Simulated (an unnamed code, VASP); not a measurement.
One calculation of YSe, two programs

```
CELL_PARAMETERS angstrom
0.00000 2.79203 2.87838
2.79203 0.00000 2.87838
2.79203 2.79203 0.00000
ATOMIC_POSITIONS crystal
Y 0.50000 0.50000 0.50000
Se 0.00000 0.00000 0.00000
```

Change from the starting cell: x and y stretched by -3 %, z held, crystal datasets.

Alike in both runs: task electric field gradients; functional PBE; k mesh 11 × 11 × 11; occupations fermi-dirac, width 0.03 eV; no spin polarisation.

|  | VASP | unnamed code |
| --- | --- | --- |
| version | VASP 6.6.1 | unnamed code |
| potentials or method | VASP PAW PBE potentials, release 64 (Y_sv, Se), cutoff 520 eV | all-electron PAW with datasets made for the crystal, scalar-relativistic |

```tsv
	VASP	unnamed code	unnamed code less VASP
pressure (GPa)	6.4	6.4	-0.02
largest component of the traceless stress (GPa)	4.42	4.42	-0.005
Vzz of the field gradient on the site that differs most (V/Å²)	27.7	29.7	+1.96
```

The unnamed code ran all-electron here, so the differences hold the error of VASP's frozen core and of both bases. The unnamed code warned: «gradients_without_spin_orbit».
